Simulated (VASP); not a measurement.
# NiS: what each functional gives, and what it costs, part 5 of 5

Aim: the band gap of NiS at many levels of theory on one cell, with the cost of each. LASPH is on for some levels and off for others; the table marks which. The start is a cell from a database of measured crystal structures.

VASP 6.6.1, plane waves and PAW; the level of theory is named at each step.

Still holding for the runs below: The magnetic state follows from one typed start and may not be the lowest.

So far. Step 4 (Bands with r2SCAN): There is no gap at this level. Step 6 (Bands with TPSS): There is no gap at this level.

The database entry behind the starting cell differs from later determinations by our own check (about 0.4 % short), so it need not match the best structure at ambient conditions.

## (9) Bands with HSE06

This step: HSE06, spin-polarised from a ferromagnetic start; plane waves and PAW (Ni, S) (VASP 6.6.1).

HSE06 mixes in a quarter of exact exchange at short range, at far higher cost; in semiconductors this cures much of the gap error, while metals seldom gain.

Contents of INCAR:

```
SYSTEM = NiS
PREC = Accurate
ENCUT = 400
EDIFF = 1E-06
NELM = 100
ISMEAR = 0
SIGMA = 0.02
LREAL = .FALSE.
ALGO = Normal
LHFCALC = .TRUE.
AEXX = 0.25
GGA = PE
HFSCREEN = 0.2
LASPH = .TRUE.
NBANDS = 24
ISPIN = 2
MAGMOM = 1 1 0 0
LMAXMIX = 4
PRECFOCK = Fast
LORBIT = 11
LWAVE = .FALSE.
LCHARG = .FALSE.
KPAR = 8
```

Contents of POSCAR:

```
NiS
1.0
    3.4250000000      0.0000000000      0.0000000000
   -1.7125000000      2.9661370080      0.0000000000
    0.0000000000      0.0000000000      5.3400000000
Ni S
2 2
Direct
    0.0000000000      0.0000000000      0.0000000000
    0.0000000000      0.0000000000      0.5000000000
    0.3333333333      0.6666666667      0.2500000000
    0.6666666667      0.3333333333      0.7500000000
```

Contents of KPOINTS:

```
Automatic mesh
0
Gamma
5 5 3
0 0 0
```

Contents of KPOINTS_OPT:

```
Line mode
6
Line-mode
Reciprocal
  0.00000000   0.00000000   0.00000000 GAMMA
  0.50000000   0.00000000   0.00000000 M

  0.50000000   0.00000000   0.00000000 M
  0.33333333   0.33333333   0.00000000 K

  0.33333333   0.33333333   0.00000000 K
  0.00000000   0.00000000   0.00000000 GAMMA

  0.00000000   0.00000000   0.00000000 GAMMA
  0.00000000   0.00000000   0.50000000 A

  0.00000000   0.00000000   0.50000000 A
  0.50000000   0.00000000   0.50000000 L

  0.50000000   0.00000000   0.50000000 L
  0.33333333   0.33333333   0.50000000 H

  0.33333333   0.33333333   0.50000000 H
  0.00000000   0.00000000   0.50000000 A

  0.50000000   0.00000000   0.50000000 L
  0.50000000   0.00000000   0.00000000 M

  0.33333333   0.33333333   0.00000000 K
  0.33333333   0.33333333   0.50000000 H
```

Potentials, in the order of the species: Ni and S (PBE family, release 64).

The run starts from files that an earlier step left in the folder.

Started as:

```
mpirun -np 8 vasp_std
```

Output:

```text
[banner, memory and clock lines left out]
running    8 mpi-ranks, on    1 nodes
[...]
[... a notice as in an earlier step ...]

 LDA part: xc-table for (Slater+PW92), standard interpolation
 found WAVECAR, reading the header
 POSCAR, INCAR and KPOINTS ok, starting setup
[...]
reading WAVECAR
 the WAVECAR file was read successfully
 initial charge from wavefunction
 entering main loop
       N       E                     dE             d eps       ncg     rms          rms(c)
DAV:   1    -0.243329251336E+02   -0.24333E+02   -0.62743E-01  1272   0.268E+01    0.358E+00
DAV:   2    -0.242873403402E+02    0.45585E-01   -0.13916E+00  1104   0.278E+01    0.316E+00
DAV:   3    -0.242676472514E+02    0.19693E-01   -0.69252E-01  1088   0.192E+01    0.193E+00
DAV:   4    -0.243553782227E+02   -0.87731E-01   -0.14937E-01  1168   0.761E+00    0.182E+00
[...]
DAV:  17    -0.256560896265E+02    0.51355E-05   -0.22850E-06   824   0.173E-02    0.540E-02
[...]
1 F= -.25656088E+02 E0= -.25656088E+02  d E =-.297414E-26  mag=    -4.0000
 Start KPOINTS_OPT (optional k-point list driver)
k-point batch [1-10\54]
       N       E                     dE             ncg
DAV:   1     0.318584987798E+04   -0.37848E+04      960
DAV:   2     0.911894178013E+03   -0.22740E+04     1008
DAV:   3     0.727464221196E+03   -0.18443E+03     1176
DAV:   4     0.720472136766E+03   -0.69921E+01     1208
DAV:   5     0.720298691787E+03   -0.17344E+00     1288
DAV:   6     0.720291879490E+03   -0.68123E-02     1368
DAV:   7     0.720291701029E+03   -0.17846E-03     1248
DAV:   8     0.720291693929E+03   -0.70999E-05      864
DAV:   9     0.720291693649E+03   -0.28066E-06      840
[...]
k-point batch [51-54\54]
       N       E                     dE             ncg
DAV:   1     0.754188847327E+04   -0.32772E+04      392
DAV:   2     0.664719927255E+04   -0.89469E+03      392
DAV:   3     0.657911205949E+04   -0.68087E+02      472
DAV:   4     0.657672352832E+04   -0.23885E+01      512
DAV:   5     0.657666565746E+04   -0.57871E-01      512
DAV:   6     0.657666319298E+04   -0.24645E-02      568
DAV:   7     0.657666308716E+04   -0.10582E-03      512
DAV:   8     0.657666308345E+04   -0.37128E-05      368
DAV:   9     0.657666308334E+04   -0.10844E-06      328
```

Elapsed: 12 min, on 8 MPI ranks of Intel Xeon 6975P-C (Granite Rapids), shared host; peak memory 2.4 GiB.

From OUTCAR (step 9):

```text
 POSITION                                       TOTAL-FORCE (eV/Angst)
 -----------------------------------------------------------------------------------
      0.00000      0.00000      0.00000        -0.000000      0.000000     -0.000000
      0.00000      0.00000      2.67000         0.000000      0.000000     -0.000000
     -0.00000      1.97742      1.33500        -0.000000      0.000000      0.000000
      1.71250      0.98871      4.00500         0.000000      0.000000     -0.000000
 -----------------------------------------------------------------------------------
    total drift:                               -0.000000     -0.000000     -0.000004

  FREE ENERGIE OF THE ION-ELECTRON SYSTEM (eV)
  ---------------------------------------------------
  free  energy   TOTEN  =       -25.6560875899 eV

  energy  without entropy=      -25.6560875899  energy(sigma->0) =      -25.65608759

 magnetization (x)
# of ion       s       p       d       tot
------------------------------------------
    1       -0.008  -0.017  -1.540  -1.565
    2       -0.008  -0.017  -1.540  -1.565
    3       -0.045  -0.255   0.000  -0.300
    4       -0.045  -0.255   0.000  -0.300
--------------------------------------------------
tot         -0.106  -0.544  -3.079  -3.729

[... 1 part as in an earlier step ...]

[... 2 further parts left out ...]
[key lines of the parts left out:]
E-fermi :   8.3615
```

Direct gaps are counted within one spin. The valence top and the conduction bottom belong to opposite spins.

Spin up. Electronic bands along the path, in eV, zero at the valence-band top; v1 is the highest filled band, c1 the lowest empty one:

| point | v4 | v3 | v2 | v1 | c1 | c2 | c3 | c4 |
| --- | --- | --- | --- | --- | --- | --- | --- | --- |
| Γ | -2.61 | -1.04 | -1.04 | -0.25 | 0.40 | 0.40 | 3.74 | 3.74 |
| 0.40 of the way | -2.83 | -2.71 | -1.78 | -1.62 | 0.49 | 2.21 | 2.49 | 3.77 |
| M | -3.68 | -3.60 | -3.26 | -2.69 | 0.72 | 1.98 | 2.22 | 4.08 |
| 0.60 of the way | -3.58 | -3.39 | -3.23 | -2.91 | 0.95 | 2.00 | 2.10 | 2.53 |
| K | -3.34 | -3.34 | -3.27 | -3.27 | 1.44 | 1.44 | 2.14 | 2.14 |
| 0.60 of the way | -3.14 | -2.74 | -1.98 | -1.84 | 0.52 | 2.45 | 2.84 | 3.04 |
| Γ | -2.61 | -1.04 | -1.04 | -0.25 | 0.40 | 0.40 | 3.74 | 3.74 |
| 0.60 of the way | -2.89 | -2.16 | -2.16 | -1.78 | 1.72 | 1.72 | 3.42 | 3.42 |
| A | -2.95 | -2.95 | -2.84 | -2.84 | 2.75 | 2.75 | 2.75 | 2.75 |
| 0.60 of the way | -3.23 | -3.23 | -2.19 | -2.19 | 1.93 | 1.93 | 2.11 | 2.11 |
| L | -3.28 | -3.28 | -3.11 | -3.11 | 1.83 | 1.83 | 2.89 | 2.89 |
| 0.60 of the way | -3.39 | -3.39 | -3.21 | -3.21 | 1.24 | 1.24 | 3.59 | 3.59 |
| H | -3.63 | -3.63 | -3.18 | -3.18 | 1.14 | 1.14 | 3.84 | 3.84 |
| 0.40 of the way | -3.30 | -3.30 | -2.46 | -2.46 | 1.37 | 1.37 | 2.59 | 2.59 |
| A | -2.95 | -2.95 | -2.84 | -2.84 | 2.75 | 2.75 | 2.75 | 2.75 |
| jump to L | -3.28 | -3.28 | -3.11 | -3.11 | 1.83 | 1.83 | 2.89 | 2.89 |
| 0.40 of the way | -3.54 | -3.38 | -3.26 | -2.76 | 1.12 | 2.34 | 2.83 | 2.85 |
| M | -3.68 | -3.60 | -3.26 | -2.69 | 0.72 | 1.98 | 2.22 | 4.08 |
| jump to K | -3.34 | -3.34 | -3.27 | -3.27 | 1.44 | 1.44 | 2.14 | 2.14 |
| 0.60 of the way | -3.52 | -3.52 | -3.20 | -3.20 | 1.20 | 1.20 | 3.12 | 3.12 |
| H | -3.63 | -3.63 | -3.18 | -3.18 | 1.14 | 1.14 | 3.84 | 3.84 |

Of the projections kept (Ni, S), the largest for each band there; the rest of the weight can lie on other orbitals:

| point | v4 | v3 | v2 | v1 | c1 | c2 | c3 | c4 |
| --- | --- | --- | --- | --- | --- | --- | --- | --- |
| Γ | Ni 0.94 | S 0.86 | S 0.86 | S 0.93 | Ni 1.00 | Ni 1.00 | Ni 0.68 | Ni 0.68 |
| M | Ni 0.99 | S 0.77 | Ni 0.79 | Ni 0.81 | Ni 1.00 | Ni 0.92 | Ni 0.95 | Ni 0.67 |
| K | Ni 0.85 | Ni 0.85 | Ni 0.81 | Ni 0.81 | Ni 0.97 | Ni 0.97 | Ni 0.89 | Ni 0.89 |
| Γ | Ni 0.94 | S 0.86 | S 0.86 | S 0.93 | Ni 1.00 | Ni 1.00 | Ni 0.68 | Ni 0.68 |
| A | Ni 0.62 | Ni 0.62 | Ni 0.64 | Ni 0.64 | Ni 0.70 | Ni 0.70 | Ni 0.70 | Ni 0.70 |
| L | Ni 0.72 | Ni 0.72 | Ni 0.66 | Ni 0.66 | Ni 0.88 | Ni 0.88 | Ni 0.83 | Ni 0.83 |

The gap is 0.40 eV, between states of opposite spin. LDA gave none; this run took 55 times the core time, on fewer points of the path.

## (10) Bands with HSEsol

This step: HSEsol, spin-polarised from a ferromagnetic start; plane waves and PAW (Ni, S) (VASP 6.6.1).

HSEsol is the screened hybrid built on PBEsol.

Edit INCAR of step 9 so:

```diff
@@ -11,3 +11,3 @@
 AEXX = 0.25
-GGA = PE
+GGA = PS
 HFSCREEN = 0.2
```

POSCAR is that of step 9.

KPOINTS is that of step 9.

KPOINTS_OPT is that of step 9.

Started as:

```
mpirun -np 8 vasp_std
```

Output:

```text
[banner, memory and clock lines left out]
running    8 mpi-ranks, on    1 nodes
[...]
[... a notice as in an earlier step ...]

 [... a notice as in an earlier step ...]

 LDA part: xc-table for (Slater+PW92), standard interpolation
 found WAVECAR, reading the header
 POSCAR, INCAR and KPOINTS ok, starting setup
[...]
reading WAVECAR
 the WAVECAR file was read successfully
 initial charge from wavefunction
 entering main loop
       N       E                     dE             d eps       ncg     rms          rms(c)
DAV:   1    -0.258100988178E+02   -0.25810E+02   -0.42166E-01  1384   0.244E+01    0.312E+00
DAV:   2    -0.257678665421E+02    0.42232E-01   -0.12103E+00  1080   0.257E+01    0.277E+00
DAV:   3    -0.257333391329E+02    0.34527E-01   -0.56482E-01  1056   0.171E+01    0.147E+00
DAV:   4    -0.257702301114E+02   -0.36891E-01   -0.11943E-01  1008   0.740E+00    0.151E+00
[...]
DAV:  19    -0.269105976203E+02    0.66409E-05   -0.23390E-06   960   0.250E-02    0.508E-02
[...]
1 F= -.26910595E+02 E0= -.26910595E+02  d E =-.256157E-12  mag=    -3.9998
 Start KPOINTS_OPT (optional k-point list driver)
k-point batch [1-10\54]
       N       E                     dE             ncg
DAV:   1     0.316413141949E+04   -0.38065E+04      960
DAV:   2     0.890697884672E+03   -0.22734E+04     1008
DAV:   3     0.706167409298E+03   -0.18453E+03     1176
DAV:   4     0.699140626107E+03   -0.70268E+01     1208
DAV:   5     0.698966874367E+03   -0.17375E+00     1296
DAV:   6     0.698960093451E+03   -0.67809E-02     1384
DAV:   7     0.698959917872E+03   -0.17558E-03     1256
DAV:   8     0.698959911072E+03   -0.68002E-05      856
DAV:   9     0.698959910724E+03   -0.34745E-06      832
[...]
k-point batch [51-54\54]
       N       E                     dE             ncg
DAV:   1     0.753307376792E+04   -0.32860E+04      392
DAV:   2     0.663853495030E+04   -0.89454E+03      392
DAV:   3     0.657047175520E+04   -0.68063E+02      472
DAV:   4     0.656807324852E+04   -0.23985E+01      504
DAV:   5     0.656801507512E+04   -0.58173E-01      512
DAV:   6     0.656801261377E+04   -0.24614E-02      568
DAV:   7     0.656801250907E+04   -0.10470E-03      528
DAV:   8     0.656801250595E+04   -0.31236E-05      360
DAV:   9     0.656801250583E+04   -0.11720E-06      328
```

Run time: 13 min. Hardware: 8 MPI ranks; peak memory 2.5 GiB; 1.7 h of CPU time.

OUTCAR, selected parts (step 10):

```text
 POSITION                                       TOTAL-FORCE (eV/Angst)
 -----------------------------------------------------------------------------------
      0.00000      0.00000      0.00000         0.000000     -0.000000      0.000000
      0.00000      0.00000      2.67000         0.000000     -0.000000      0.000000
     -0.00000      1.97742      1.33500        -0.000000      0.000000      0.000000
      1.71250      0.98871      4.00500        -0.000000      0.000000     -0.000000
 -----------------------------------------------------------------------------------
    total drift:                                0.000005      0.000005     -0.000048

  FREE ENERGIE OF THE ION-ELECTRON SYSTEM (eV)
  ---------------------------------------------------
  free  energy   TOTEN  =       -26.9105949085 eV

  energy  without entropy=      -26.9105949085  energy(sigma->0) =      -26.91059491

 magnetization (x)
# of ion       s       p       d       tot
------------------------------------------
    1       -0.009  -0.018  -1.521  -1.548
    2       -0.009  -0.018  -1.521  -1.548
    3       -0.045  -0.265   0.000  -0.310
    4       -0.045  -0.265   0.000  -0.310
--------------------------------------------------
tot         -0.107  -0.566  -3.043  -3.716

[... 2 parts as in an earlier step ...]

[... 1 further part left out ...]
[key lines of the parts left out:]
E-fermi :   8.2583
```

Spin up. Electronic bands along the path, in eV, zero at the valence-band top; v1 is the highest filled band, c1 the lowest empty one:

| point | v4 | v3 | v2 | v1 | c1 | c2 | c3 | c4 |
| --- | --- | --- | --- | --- | --- | --- | --- | --- |
| Γ | -2.53 | -1.05 | -1.05 | -0.26 | 0.20 | 0.20 | 3.62 | 3.62 |
| 0.40 of the way | -2.82 | -2.63 | -1.85 | -1.63 | 0.28 | 2.08 | 2.34 | 3.64 |
| M | -3.63 | -3.62 | -3.29 | -2.70 | 0.51 | 1.79 | 2.07 | 3.95 |
| 0.60 of the way | -3.53 | -3.38 | -3.20 | -2.91 | 0.75 | 1.84 | 1.91 | 2.37 |
| K | -3.32 | -3.32 | -3.25 | -3.25 | 1.26 | 1.26 | 1.96 | 1.96 |
| 0.60 of the way | -3.12 | -2.67 | -2.05 | -1.84 | 0.31 | 2.31 | 2.69 | 2.89 |
| Γ | -2.53 | -1.05 | -1.05 | -0.26 | 0.20 | 0.20 | 3.62 | 3.62 |
| 0.60 of the way | -2.83 | -2.22 | -2.22 | -1.79 | 1.58 | 1.58 | 3.29 | 3.29 |
| A | -3.02 | -3.02 | -2.82 | -2.82 | 2.62 | 2.62 | 2.62 | 2.62 |
| 0.60 of the way | -3.26 | -3.26 | -2.19 | -2.19 | 1.76 | 1.76 | 1.96 | 1.96 |
| L | -3.30 | -3.30 | -3.14 | -3.14 | 1.67 | 1.67 | 2.72 | 2.72 |
| 0.60 of the way | -3.44 | -3.44 | -3.17 | -3.17 | 1.05 | 1.05 | 3.45 | 3.45 |
| H | -3.72 | -3.72 | -3.12 | -3.12 | 0.93 | 0.93 | 3.70 | 3.70 |
| 0.40 of the way | -3.31 | -3.31 | -2.46 | -2.46 | 1.18 | 1.18 | 2.45 | 2.45 |
| A | -3.02 | -3.02 | -2.82 | -2.82 | 2.62 | 2.62 | 2.62 | 2.62 |
| jump to L | -3.30 | -3.30 | -3.14 | -3.14 | 1.67 | 1.67 | 2.72 | 2.72 |
| 0.40 of the way | -3.52 | -3.38 | -3.28 | -2.80 | 0.93 | 2.15 | 2.70 | 2.72 |
| M | -3.63 | -3.62 | -3.29 | -2.70 | 0.51 | 1.79 | 2.07 | 3.95 |
| jump to K | -3.32 | -3.32 | -3.25 | -3.25 | 1.26 | 1.26 | 1.96 | 1.96 |
| 0.60 of the way | -3.56 | -3.56 | -3.15 | -3.15 | 1.00 | 1.00 | 2.97 | 2.97 |
| H | -3.72 | -3.72 | -3.12 | -3.12 | 0.93 | 0.93 | 3.70 | 3.70 |

Of the projections kept (Ni, S), the largest for each band there; the rest of the weight can lie on other orbitals:

| point | v4 | v3 | v2 | v1 | c1 | c2 | c3 | c4 |
| --- | --- | --- | --- | --- | --- | --- | --- | --- |
| Γ | Ni 0.95 | S 0.86 | S 0.86 | S 0.93 | Ni 1.00 | Ni 1.00 | Ni 0.67 | Ni 0.67 |
| M | S 0.77 | Ni 0.99 | Ni 0.82 | Ni 0.83 | Ni 1.00 | Ni 0.91 | Ni 0.95 | Ni 0.66 |
| K | Ni 0.87 | Ni 0.87 | Ni 0.83 | Ni 0.83 | Ni 0.96 | Ni 0.96 | Ni 0.89 | Ni 0.89 |
| Γ | Ni 0.95 | S 0.86 | S 0.86 | S 0.93 | Ni 1.00 | Ni 1.00 | Ni 0.67 | Ni 0.67 |
| A | Ni 0.64 | Ni 0.64 | Ni 0.65 | Ni 0.65 | Ni 0.69 | Ni 0.69 | Ni 0.69 | Ni 0.69 |
| L | Ni 0.75 | Ni 0.75 | Ni 0.69 | Ni 0.69 | Ni 0.87 | Ni 0.87 | Ni 0.82 | Ni 0.82 |

The gap is 0.20 eV, between states of opposite spin. LDA gave none; this run took 56 times the core time, on fewer points of the path.

## (11) The ladder as a table

This step: ladder of functionals on one cell; plane waves and PAW (VASP 6.6.1).

Derived from the runs above.

A gap of 0 means none; cost is the wall time of each run, as given at its step, times its ranks, without the set-up around it; direct gaps are within one spin; LASPH differs between rows, which moves results and costs too. Results by level, by row:

| level | gap (eV) | least direct gap (eV) | pressure (GPa) | largest site moment (μB) | cost (core minutes) | LASPH |
| --- | --- | --- | --- | --- | --- | --- |
| LDA | 0 | - | -12 | 0.004 | 1.81 | off |
| PBEsol | 0 | - | -8.46 | 0.116 | 1.87 | off |
| r2SCAN | 0 | - | -2.94 | 0.52 | 5.47 | on |
| TPSS | 0 | - | -3.2 | 0.123 | 6.13 | on |
| HSE06 | 0.4 | 0.652 | - | 1.565 | 99.1 | on |
| HSEsol | 0.198 | 0.456 | - | 1.548 | 101 | on |

## (12) What came out

```json
{"gap, LDA": "none", "gap, PBEsol": "none", "gap, r2SCAN": "none", "gap, TPSS": "none", "gap, HSE06": "0.400 eV", "gap, HSEsol": "0.198 eV"}
```

**Reading.** For NiS the functional decides between no gap (LDA) and 0.400 eV (HSE06), while across these levels the cost spans a factor of 56. HSE06 gives 0.40 eV where PBEsol gives none, at about 53 times the core time, though on fewer points of the path. LDA, PBEsol, r2SCAN and TPSS give no gap, while the others do. All levels use one geometry and one mesh, kept coarse to afford the hybrids, so no gap here is fully converged. Costs come from a shared host, and the hybrids use PRECFOCK = Fast. Not obtained: TB-mBJ, because the run did not converge. Not obtained: SCAN, because the run did not converge. These are single-particle gaps of a static lattice, without excitons or temperature. Only one magnetic start, ferromagnetic, was tried. LASPH is on for some levels and off for others, so differences between them are not the functional's alone.

[Lines on the potential files, build, host, timing and source positions are cut from VASP's logs without a mark.]

[Logs are printed without paths, hosts, clocks, repeated set-up lines and the standing remarks that a program may print on its own settings, such as how far it seeks lower states.]

[Hosts, paths, dates, database ids (printed as entryN), source tags and the programs' standing remarks are cut or masked in the printed files.]

[A measured line is paired with the nearest computed mode of its activity, which favours agreement.]

[In band tables of VASP the shares of atoms and orbitals are scaled to a sum of 1 inside the atoms' spheres.]
